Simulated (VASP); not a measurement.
# SiGe (P6_3mc) in VASP: notebook

The runs below take SiGe through single point, with HSE06, PBE.

All numbers are computed with VASP 6.6.1; they aren't measurements. Logs are shortened: lines on timing, memory, paths and dates and some standing lists are left out, and cuts for length are marked.

**1. Starting point**

Symmetry: P6_3mc, No. 186, hexagonal system. Conventional cell: a = 3.904 Å, b = 3.904 Å, c = 6.451 Å, α = 90.00°, β = 90.00°, γ = 120.00°. Ge (site symmetry 3m) has 4 Si at 2.40 to 2.41 Å as nearest neighbours. Around Si (site symmetry 3m) lie 4 Ge at 2.40 to 2.41 Å.

The cell comes from a database or a generator and needn't be the stable form of this composition.

**2. Single point, HSE06**

Input file POSCAR:

```
SiGe
1.0
    3.9044512986      0.0000000000      0.0000000000
   -1.9522256493      3.3813540124      0.0000000000
    0.0000000000      0.0000000000      6.4507830000
Ge Si
2 2
Direct
    0.3333333333      0.6666666667      0.0003920000
    0.6666666667      0.3333333333      0.5003920000
    0.3333333333      0.6666666667      0.3746070000
    0.6666666667      0.3333333333      0.8746070000
```

Input file INCAR.step1:

```
SYSTEM = SiGe
  ALGO = Normal
  EDIFF = 1E-5
  ENCUT = 400
  GGA = PE
  ISIF = 2
  ISMEAR = 0
  LASPH = .TRUE.
  LCHARG = .FALSE.
  LREAL = .FALSE.
  LWAVE = .TRUE.
  NBANDS = 26
  NELM = 100
  NKRED = 1
  PREC = Accurate
  SIGMA = 0.01
```

Input file INCAR.step2:

```
SYSTEM = SiGe
  ALGO = Normal
  EDIFF = 1E-6
  ENCUT = 400
  GGA = PE
  HFSCREEN = 0.2
  ISIF = 2
  ISMEAR = 0
  ISTART = 1
  LASPH = .TRUE.
  LCHARG = .FALSE.
  LHFCALC = .TRUE.
  LREAL = .FALSE.
  LWAVE = .FALSE.
  NBANDS = 26
  NELM = 100
  NKRED = 1
  PREC = Accurate
  PRECFOCK = Normal
  SIGMA = 0.01
```

Input file KPOINTS:

```
k-points
0
G
  4 4 2
  0 0 0
```

Potentials or basis: VASP PAW PBE potentials, release 64 (Ge_d, Si).

Started as:

```bash
$ cat potpaw_PBE.64/Ge_d/POTCAR potpaw_PBE.64/Si/POTCAR > POTCAR
$ cp INCAR.step1 INCAR
$ mpirun -np 1 vasp_std > vasp.out
$ cp INCAR.step2 INCAR
$ mpirun -np 1 vasp_std > vasp.out
```

OUTCAR:

```text
SYSTEM = SiGe
   EDIFF = 1E-6
   ENCUT = 400
   GGA = PE
   HFSCREEN = 0.2
   ISIF = 2
   ISMEAR = 0
   ISTART = 1
   LASPH = .TRUE.
   LHFCALC = .TRUE.
   LREAL = .FALSE.
   NELM = 100
   NKRED = 1
   PREC = Accurate
   PRECFOCK = Normal

 Found      8 irreducible k-points:

 Following reciprocal coordinates:
            Coordinates               Weight
  0.000000  0.000000  0.000000      1.000000
  0.250000 -0.000000  0.000000      6.000000
  0.500000 -0.000000  0.000000      3.000000
  0.250000  0.250000  0.000000      6.000000
  0.000000  0.000000  0.500000      1.000000
  0.250000 -0.000000  0.500000      6.000000
   k-points           NKPTS =      8   k-points in BZ     NKDIM =     32   number of bands    NBANDS=     26
   number of dos      NEDOS =    301   number of ions     NIONS =      4
   total plane-waves  NPLWV =  32928
   dimension x,y,z NGX =    28 NGY =   28 NGZ =   42
   dimension x,y,z NGXF=    56 NGYF=   56 NGZF=   84
   ions per type =               2   2
   NGX,Y,Z   is equivalent  to a cutoff of  11.92, 11.92, 10.82 a.u.
   NGXF,Y,Z  is equivalent  to a cutoff of  23.84, 23.84, 21.65 a.u.
 SYSTEM =  SiGe
   PREC   = accura    normal or accurate (medium, high low for compatibility)
   ISTART =      1    job   : 0-new  1-cont  2-samecut
   ICHARG =      0    charge: 1-file 2-atom 10-const
   ISPIN  =      1    spin polarized calculation?
   LNONCOLLINEAR =      F non collinear calculations
   LSORBIT =      F    spin-orbit coupling
   LASPH  =      T    aspherical Exc in radial PAW
   ENCUT  =  400.0 eV  29.40 Ry    5.42 a.u.   6.37  6.37 10.52*2*pi/ulx,y,z
   NELM   =    100;   NELMIN=  2; NELMDL=  0     # of ELM steps
   EDIFF  = 0.1E-05   stopping-criterion for ELM
   LREAL  =      F    real-space projection
   EDIFFG = 0.1E-04   stopping-criterion for IOM
   NSW    =      0    number of steps for IOM
   IBRION =     -1    ionic relax: 0-MD 1-quasi-New 2-CG
   NFREE  =      0    steps in history (QN), initial steepest desc. (CG)
   ISIF   =      2    stress and relaxation
   ISYM   =      3    0-nonsym 1-usesym 2-fastsym
   POTIM  = 0.5000    time-step for ionic-motion
   TEBEG  =    0.0;   TEEND  =   0.0 temperature during run
   PSTRESS=    0.0 pullay stress
   NELECT =      36.0000    total number of electrons
   NUPDOWN=      -1.0000    fix difference up-down
   EMIN   =  10.00;   EMAX   =-10.00  energy-range for DOS
   EFERMI =   0.00;   METHOD = LEGACY
   ISMEAR =     0;   SIGMA  =   0.01  broadening in eV -4-tet -1-fermi 0-gaus
   EFERMI_NEDOS =   21; number of points for ismear=-14 and -15
   IALGO  =     38    algorithm
   IMIX   =      1    mixing-type and parameters
     AMIX     =   0.40;   BMIX     =  1.00
     AMIX_MAG =   1.60;   BMIX_MAG =  1.00
  volume/ion in A,a.u.               =      21.29       143.68
  Fermi-wavevector in a.u.,A,eV,Ry     =   1.228631  2.321775 20.538443  1.509533
  Thomas-Fermi vector in A             =   2.363549
   LORBIT       =      0    0 simple, 1 ext, 2 COOP (PROOUT), +10 PAW based schemes
   GGA     = PE    functional components
   LHFCALC =     T    Hartree Fock is set to
   PRECFOCK=normal    Normal, Fast or Accurate (Low or Medium for compatibility)
   ENCUT4O =  -1.0   cutoff for four orbital integrals eV
   NKREDX  =     1    reduce k-point grid by
   NKREDY  =     1    reduce k-point grid by
   NKREDZ  =     1    reduce k-point grid by
   AEXX    =    0.2500 exact exchange contribution
   HFSCREEN=    0.2000 screening length (either q_TF or 0.3 A-1)
   HFSCREENC=   0.2000 screening length for correlation (either q_TF or 0.3 A-1)
   ENCUTFOCK=  -1.0 apply spherical cutoff to Coloumb kernel
   IVDW    =     0    specifies the selected vdW correction
   LEPSILON=     F    determine dielectric tensor
   LRPA    =     F    only Hartree local field effects (RPA)
 non-spin polarized calculation
 Gauss-broadening in eV      SIGMA  =   0.01
  energy-cutoff  :      400.00
  volume of cell :       85.17
 maximum number of plane-waves:      1574
 NGX is ok and might be reduce to    28
  NGX = 20; NGY = 20; NGZ = 36

 number of electron      35.9999982 magnetization

 Free energy of the ion-electron system (eV)
  ---------------------------------------------------
  ext. energy  EPLUGINS =         0.00000000
  ---------------------------------------------------
  free energy    TOTEN  =       -23.00106104 eV

  energy without entropy =      -23.00106104  energy(sigma->0) =      -23.00106104

 E-fermi :   5.3940     XC(G=0):  -8.0355

 val. band max:        5.2734932814   @ k =   0.0000   0.0000   0.0000
 cond. band min:       6.3152158311   @ k =   0.5000  -0.0000   0.0000
 fundamental gap:      1.0417225496
 Fermi energy:         5.3939510330

 k-point     1 :       0.0000    0.0000    0.0000
  band No.  band energies     occupation
      1     -22.3754      2.00000
      2     -22.3752      2.00000
      3     -22.3646      2.00000
      4     -22.3646      2.00000
      5     -22.3607      2.00000
      6     -22.3607      2.00000
      7     -22.3386      2.00000
      8     -22.3386      2.00000
      9     -22.3359      2.00000
     10     -22.3359      2.00000
     11      -8.6534      2.00000
     12      -6.2561      2.00000
     13      -2.9094      2.00000
     14       3.5509      2.00000
     15       3.5509      2.00000
     16       4.9883      2.00000
     17       5.2735      2.00000
     18       5.2735      2.00000
     19       6.4436      0.00000
     20       7.6940      0.00000
     21       8.0572      0.00000
     22       8.0572      0.00000
     23       8.8027      0.00000
     24      10.4588      0.00000
     25      10.4588      0.00000
     26      12.7205      0.00000

 k-point     2 :       0.2500   -0.0000    0.0000
  band No.  band energies     occupation
      1     -22.3744      2.00000
      2     -22.3729      2.00000
      3     -22.3658      2.00000
      4     -22.3632      2.00000
      5     -22.3611      2.00000
      6     -22.3584      2.00000
      7     -22.3393      2.00000
      8     -22.3371      2.00000
      9     -22.3363      2.00000
     10     -22.3340      2.00000
     11      -7.8880      2.00000
     12      -5.4783      2.00000
     13      -2.8313      2.00000
     14       0.4155      2.00000
     15       1.4431      2.00000
     16       2.5117      2.00000
     17       3.8113      2.00000
     18       4.2844      2.00000
     19       6.8771      0.00000
     20       8.5204      0.00000
     21       9.1583      0.00000
     22       9.3415      0.00000
     23       9.8097      0.00000
     24      11.4123      0.00000
     25      12.8050      0.00000
     26      12.8445      0.00000

 k-point     3 :       0.5000   -0.0000    0.0000
  band No.  band energies     occupation
      1     -22.3749      2.00000
      2     -22.3703      2.00000
      3     -22.3671      2.00000
      4     -22.3624      2.00000
      5     -22.3606      2.00000
      6     -22.3563      2.00000
      7     -22.3400      2.00000
      8     -22.3380      2.00000
      9     -22.3335      2.00000
     10     -22.3317      2.00000
     11      -6.3422      2.00000
     12      -4.6656      2.00000
     13      -3.5625      2.00000
     14      -1.7057      2.00000
     15       0.1388      2.00000
     16       1.8244      2.00000
     17       2.1134      2.00000
     18       3.6134      2.00000
     19       6.3152      0.00000
     20       8.0721      0.00000
     21       9.2333      0.00000
     22       9.4136      0.00000
     23      10.4423      0.00000
     24      12.1079      0.00000
     25      13.1463      0.00000
     26      14.2798      0.00000

 k-point     4 :       0.2500    0.2500    0.0000
  band No.  band energies     occupation
      1     -22.3727      2.00000
      2     -22.3711      2.00000
      3     -22.3648      2.00000
      4     -22.3639      2.00000
      5     -22.3609      2.00000
      6     -22.3572      2.00000
      7     -22.3378      2.00000
      8     -22.3375      2.00000
      9     -22.3346      2.00000
     10     -22.3332      2.00000
     11      -6.4946      2.00000
     12      -4.4205      2.00000
     13      -3.5399      2.00000
     14      -1.0527      2.00000
     15       0.2394      2.00000
     16       0.4774      2.00000
     17       2.2432      2.00000
     18       2.4373      2.00000
     19       7.4805      0.00000
     20       9.8398      0.00000
     21      10.1648      0.00000
     22      10.2205      0.00000
     23      11.3850      0.00000
     24      11.9639      0.00000
     25      12.1007      0.00000
     26      12.8550      0.00000

 k-point     5 :       0.0000    0.0000    0.5000
  band No.  band energies     occupation
      1     -22.3753      2.00000
      2     -22.3753      2.00000
      3     -22.3628      2.00000
      4     -22.3628      2.00000
      5     -22.3628      2.00000
      6     -22.3628      2.00000
      7     -22.3372      2.00000
      8     -22.3372      2.00000
      9     -22.3372      2.00000
     10     -22.3372      2.00000
     11      -7.8101      2.00000
     12      -7.8101      2.00000
     13       0.3908      2.00000
     14       0.3908      2.00000
     15       4.2337      2.00000
     16       4.2337      2.00000
     17       4.2337      2.00000
     18       4.2337      2.00000
     19       7.2922      0.00000
     20       7.2922      0.00000
     21       9.1714      0.00000
     22       9.1714      0.00000
     23       9.1714      0.00000
     24       9.1714      0.00000
     25      12.4250      0.00000
     26      12.4250      0.00000

 k-point     6 :       0.2500   -0.0000    0.5000
  band No.  band energies     occupation
      1     -22.3741      2.00000
      2     -22.3741      2.00000
      3     -22.3631      2.00000
      4     -22.3631      2.00000
      5     -22.3607      2.00000
      6     -22.3607      2.00000
      7     -22.3381      2.00000
      8     -22.3381      2.00000
      9     -22.3352      2.00000
     10     -22.3352      2.00000
     11      -7.0532      2.00000
     12      -7.0532      2.00000
     13      -0.5438      2.00000
     14      -0.5438      2.00000
     15       2.1183      2.00000
     16       2.1183      2.00000
     17       3.2243      2.00000
     18       3.2243      2.00000
     19       7.3699      0.00000
     20       7.3699      0.00000
     21       9.5966      0.00000
     22       9.5966      0.00000
     23      11.1832      0.00000
     24      11.1832      0.00000
     25      12.1408      0.00000
     26      12.1408      0.00000

 [... further k-points ...]

------------------------ aborting loop because EDIFF is reached ----------------------------------------

  FORCE on cell =-STRESS in cart. coord.  units (eV):
  Direction    XX          YY          ZZ          XY          YZ          ZX
  --------------------------------------------------------------------------------------
  -------------------------------------------------------------------------------------
  Total        0.3419984      0.3419984     -0.4730936      0.0000000      0.0000000      0.0000000
  in kB        6.4338591      6.4338591     -8.9000944      0.0000000      0.0000000      0.0000000
  external PRESSURE =       1.3225413 kB  Pullay stress =       0.0000000 kB

 VOLUME and BASIS-vectors are now :
 -----------------------------------------------------------------------------
  energy-cutoff  :      400.00
  volume of cell :       85.17
      direct lattice vectors                 reciprocal lattice vectors
     3.904451299  0.000000000  0.000000000     0.256117934  0.147869758  0.000000000
    -1.952225649  3.381354012  0.000000000     0.000000000  0.295739516  0.000000000
     0.000000000  0.000000000  6.450783000     0.000000000  0.000000000  0.155019941

 POSITION                                       TOTAL-FORCE (eV/Angst)
 -----------------------------------------------------------------------------------
     -0.00000      2.25424      0.00253         0.000000      0.000000     -0.035985
      1.95223      1.12712      3.22792        -0.000000      0.000000     -0.035985
     -0.00000      2.25424      2.41651         0.000000      0.000000      0.035985
      1.95223      1.12712      5.64190        -0.000000      0.000000      0.035985
 -----------------------------------------------------------------------------------
    total drift:                               -0.000002     -0.000012      0.001553

  FREE ENERGIE OF THE ION-ELECTRON SYSTEM (eV)
  ---------------------------------------------------
  free  energy   TOTEN  =       -23.0010610391 eV

  energy  without entropy=      -23.0010610391  energy(sigma->0) =      -23.00106104
```

It took 6.8 min on 1 thread of Intel Xeon 6975P-C (Granite Rapids), shared host; peak memory 0.29 GiB.

These settings aren't checked as converged: the numbers below hold their error.

Results:

- Free energy: -23.0011 eV
- Pressure: 0.1 GPa
- Largest force: 0.036 eV/Å
- Band gap on the k mesh: 1.04 eV, indirect (least direct gap 1.17 eV)

Caveat: the k mesh is coarse (spacing up to 0.49 Å⁻¹), so the values aren't converged, least of all with exact exchange; the PAW data sets were made with another functional, which shifts forces and pressure a little.

**3. Single point, HSE06**

POSCAR is that of step 2.

INCAR.step1 is that of step 2.

Changes to INCAR.step2 since step 2:

```diff
@@ -18,3 +18,3 @@
   PREC = Accurate
-  PRECFOCK = Normal
+  PRECFOCK = Fast
   SIGMA = 0.01
```

Input file KPOINTS:

```
k-points
0
G
  5 5 3
  0 0 0
```

Potentials or basis: VASP PAW PBE potentials, release 64 (Ge_d, Si).

Started as:

```bash
$ cat potpaw_PBE.64/Ge_d/POTCAR potpaw_PBE.64/Si/POTCAR > POTCAR
$ cp INCAR.step1 INCAR
$ mpirun -np 1 vasp_std > vasp.out
$ cp INCAR.step2 INCAR
$ mpirun -np 1 vasp_std > vasp.out
```

Run time: 8.4 min. Hardware: 1 thread of Intel Xeon 6975P-C (Granite Rapids), shared host; peak memory 0.29 GiB.

The run converged, but some of its settings lie outside the range that counts as converged, so its numbers aren't taken as properties of the crystal.

Results:

| Quantity | Value |
| --- | --- |
| Free energy | -23.0987 eV |
| Pressure | 0.0 GPa |
| Band gap on the k mesh | 1.05 eV, indirect (least direct gap 1.14 eV) |

Caveat: the PAW data sets were made with another functional, which shifts forces and pressure a little; an odd mesh through Γ misses points on the zone boundary, where band edges often lie.

**4. Single point, HSE06**

POSCAR is that of step 3.

Changes to INCAR.step1 since step 3:

```diff
@@ -3,3 +3,3 @@
   EDIFF = 1E-5
-  ENCUT = 400
+  ENCUT = 520
   GGA = PE
```

Changes to INCAR.step2 since step 3:

```diff
@@ -3,3 +3,3 @@
   EDIFF = 1E-6
-  ENCUT = 400
+  ENCUT = 520
   GGA = PE
```

KPOINTS is that of step 3.

Started as:

```bash
$ cat potpaw_PBE.64/Ge_d/POTCAR potpaw_PBE.64/Si/POTCAR > POTCAR
$ cp INCAR.step1 INCAR
$ mpirun -np 1 vasp_std > vasp.out
$ cp INCAR.step2 INCAR
$ mpirun -np 1 vasp_std > vasp.out
```

Run time: 10 min. Hardware: 1 thread of Intel Xeon 6975P-C (Granite Rapids), shared host; peak memory 0.32 GiB.

These settings aren't checked as converged: the numbers below hold their error.

Results:

| Property | Result |
| --- | --- |
| Free energy | -23.1033 eV |
| Pressure | 0.2 GPa |
| Band gap on the k mesh | 1.05 eV, indirect (least direct gap 1.14 eV) |

Caveat: the PAW data sets were made with another functional, which shifts forces and pressure a little; an odd mesh through Γ misses points on the zone boundary, where band edges often lie.

**5. Single point, PBE**

Input file INCAR:

```
SYSTEM = SiGe
  ALGO = Normal
  EDIFF = 1E-6
  ENCUT = 520
  GGA = PE
  ISIF = 2
  ISMEAR = 0
  LASPH = .TRUE.
  LCHARG = .FALSE.
  LREAL = .FALSE.
  LWAVE = .FALSE.
  NELM = 80
  PREC = Accurate
  SIGMA = 0.1
```

Input file KPOINTS:

```
k-points
0
G
  8 8 4
  0 0 0
```

Input file POSCAR:

```
SiGe
3.9045
    0.999987526854      0.000000000000      0.000000000000
   -0.499993763427      0.866014601716      0.000000000000
    0.000000000000      0.000000000000      1.652140606992
Ge Si
2 2
Direct
    0.3333333333      0.6666666667      0.0003920000
    0.6666666667      0.3333333333      0.5003920000
    0.3333333333      0.6666666667      0.3746070000
    0.6666666667      0.3333333333      0.8746070000
```

Started as:

```bash
$ cat potpaw_PBE.64/Ge_d/POTCAR potpaw_PBE.64/Si/POTCAR > POTCAR
$ mpirun -np 1 vasp_std > vasp.out
```

Run time: 55 s. Hardware: 1 thread of Intel Xeon Platinum 8488C (Sapphire Rapids), shared host; peak memory 0.21 GiB.

It converged, with:

```
Free energy            : -19.7121 eV
Pressure               : 2.2 GPa
Largest force          : 0.015 eV/Å
Band gap on the k mesh : 0.46 eV, indirect (least direct gap 0.47 eV)
```

Forces in eV/Å, atoms in the order of the input:
```
Ge   0.000  0.000  0.015
Ge   0.000  0.000  0.015
Si   0.000  0.000 -0.015
Si   0.000  0.000 -0.015
```

Stress tensor (GPa, compression positive):
```
2.26 0.00 0.00
0.00 2.26 0.00
0.00 0.00 2.09
```

Levels at points of the mesh, in eV from the valence-band top:
```csv
k point,band 16,band 17,band 18,band 19,band 20,band 21
"(0.00, 0.00, 0.00)",-0.31,0.00,0.00,0.47,1.50,2.07
"(0.50, 0.00, 0.00)",-3.15,-2.98,-1.52,0.46,2.02,3.29
"(0.00, 0.00, 0.50)",-0.96,-0.96,-0.96,1.26,1.26,3.12
"(0.50, 0.00, 0.50)",-2.58,-2.50,-2.50,0.71,0.71,1.86
```

**6. Single point, PBE**

Input file run.py:

```python
from ase.calculators.vasp import Vasp
from ase.dft.bandgap import bandgap
from ase.spacegroup import crystal

atoms = crystal(
    ['Ge', 'Si'],
    basis=[[0.3333333333, 0.6666666667, 0.000392], [0.3333333333, 0.6666666667, 0.374607]],
    spacegroup=186,
    setting=1,
    cellpar=[3.9044513, 3.9044513, 6.450783, 90.0, 90.0, 120.0],
    primitive_cell=True,
)
calc = Vasp(
    directory='calc',
    xc='pbe',
    pp='PBE',
    setups='materialsproject',
    prec='Accurate',
    encut=520,
    ediff=1e-06,
    ismear=0,
    sigma=0.1,
    lreal=False,
    lasph=True,
    nelm=100,
    algo='Fast',
    isif=2,
    lwave=False,
    lcharg=True,
    lelf=True,
    lvhar=True,
    kpts=[8, 8, 4],
    gamma=True,
)
atoms.calc = calc

print('energy (eV):', atoms.get_potential_energy())
print('free energy (eV):', atoms.get_potential_energy(force_consistent=True))
print('forces (eV/A):')
print(atoms.get_forces())
print('stress (eV/A^3, Voigt):', atoms.get_stress())
print('Fermi level (eV):', calc.get_fermi_level())
gap, top, bottom = bandgap(calc)
print('band gap (eV):', gap, 'from (spin, k, band)', top, 'to', bottom)
```

Potentials or basis: VASP PAW PBE potentials, release 64 (Ge_d, Si).

Started as:

```bash
$ python run.py
```

Wall time 80 s (1 thread of Intel Xeon Platinum 8488C (Sapphire Rapids), shared host); peak memory 0.22 GiB.

The run converged. Its results:

```yaml
Free_energy: -19.7121 eV
Pressure: 2.4 GPa
Largest_force: 0.015 eV/Å
Band_gap_on_the_k_mesh: 0.46 eV, indirect (least direct gap 0.47 eV)
```

Forces in eV/Å, atoms in the order of the input:
```
Ge   0.000  0.000  0.015
Ge   0.000  0.000  0.015
Si   0.000  0.000 -0.015
Si   0.000  0.000 -0.015
```

Stress tensor (GPa, compression positive):
```
2.43 0.00 0.00
0.00 2.43 0.00
0.00 0.00 2.27
```

Levels at points of the mesh, in eV from the valence-band top:
| k point | band 14 | band 15 | band 16 | band 17 | band 18 | band 19 | band 20 | band 21 | band 22 |
| --- | --- | --- | --- | --- | --- | --- | --- | --- | --- |
| (0.00, 0.00, 0.00) | -1.57 | -1.57 | -0.31 | 0.00 | 0.00 | 0.47 | 1.50 | 2.07 | 2.07 |
| (0.50, 0.00, 0.00) | -6.39 | -4.71 | -3.15 | -2.98 | -1.52 | 0.46 | 2.02 | 3.29 | 3.37 |
| (0.00, 0.00, 0.50) | -4.54 | -0.96 | -0.96 | -0.96 | -0.96 | 1.26 | 1.26 | 3.12 | 3.12 |
| (0.50, 0.00, 0.50) | -7.57 | -2.58 | -2.58 | -2.50 | -2.50 | 0.71 | 0.71 | 1.86 | 1.86 |
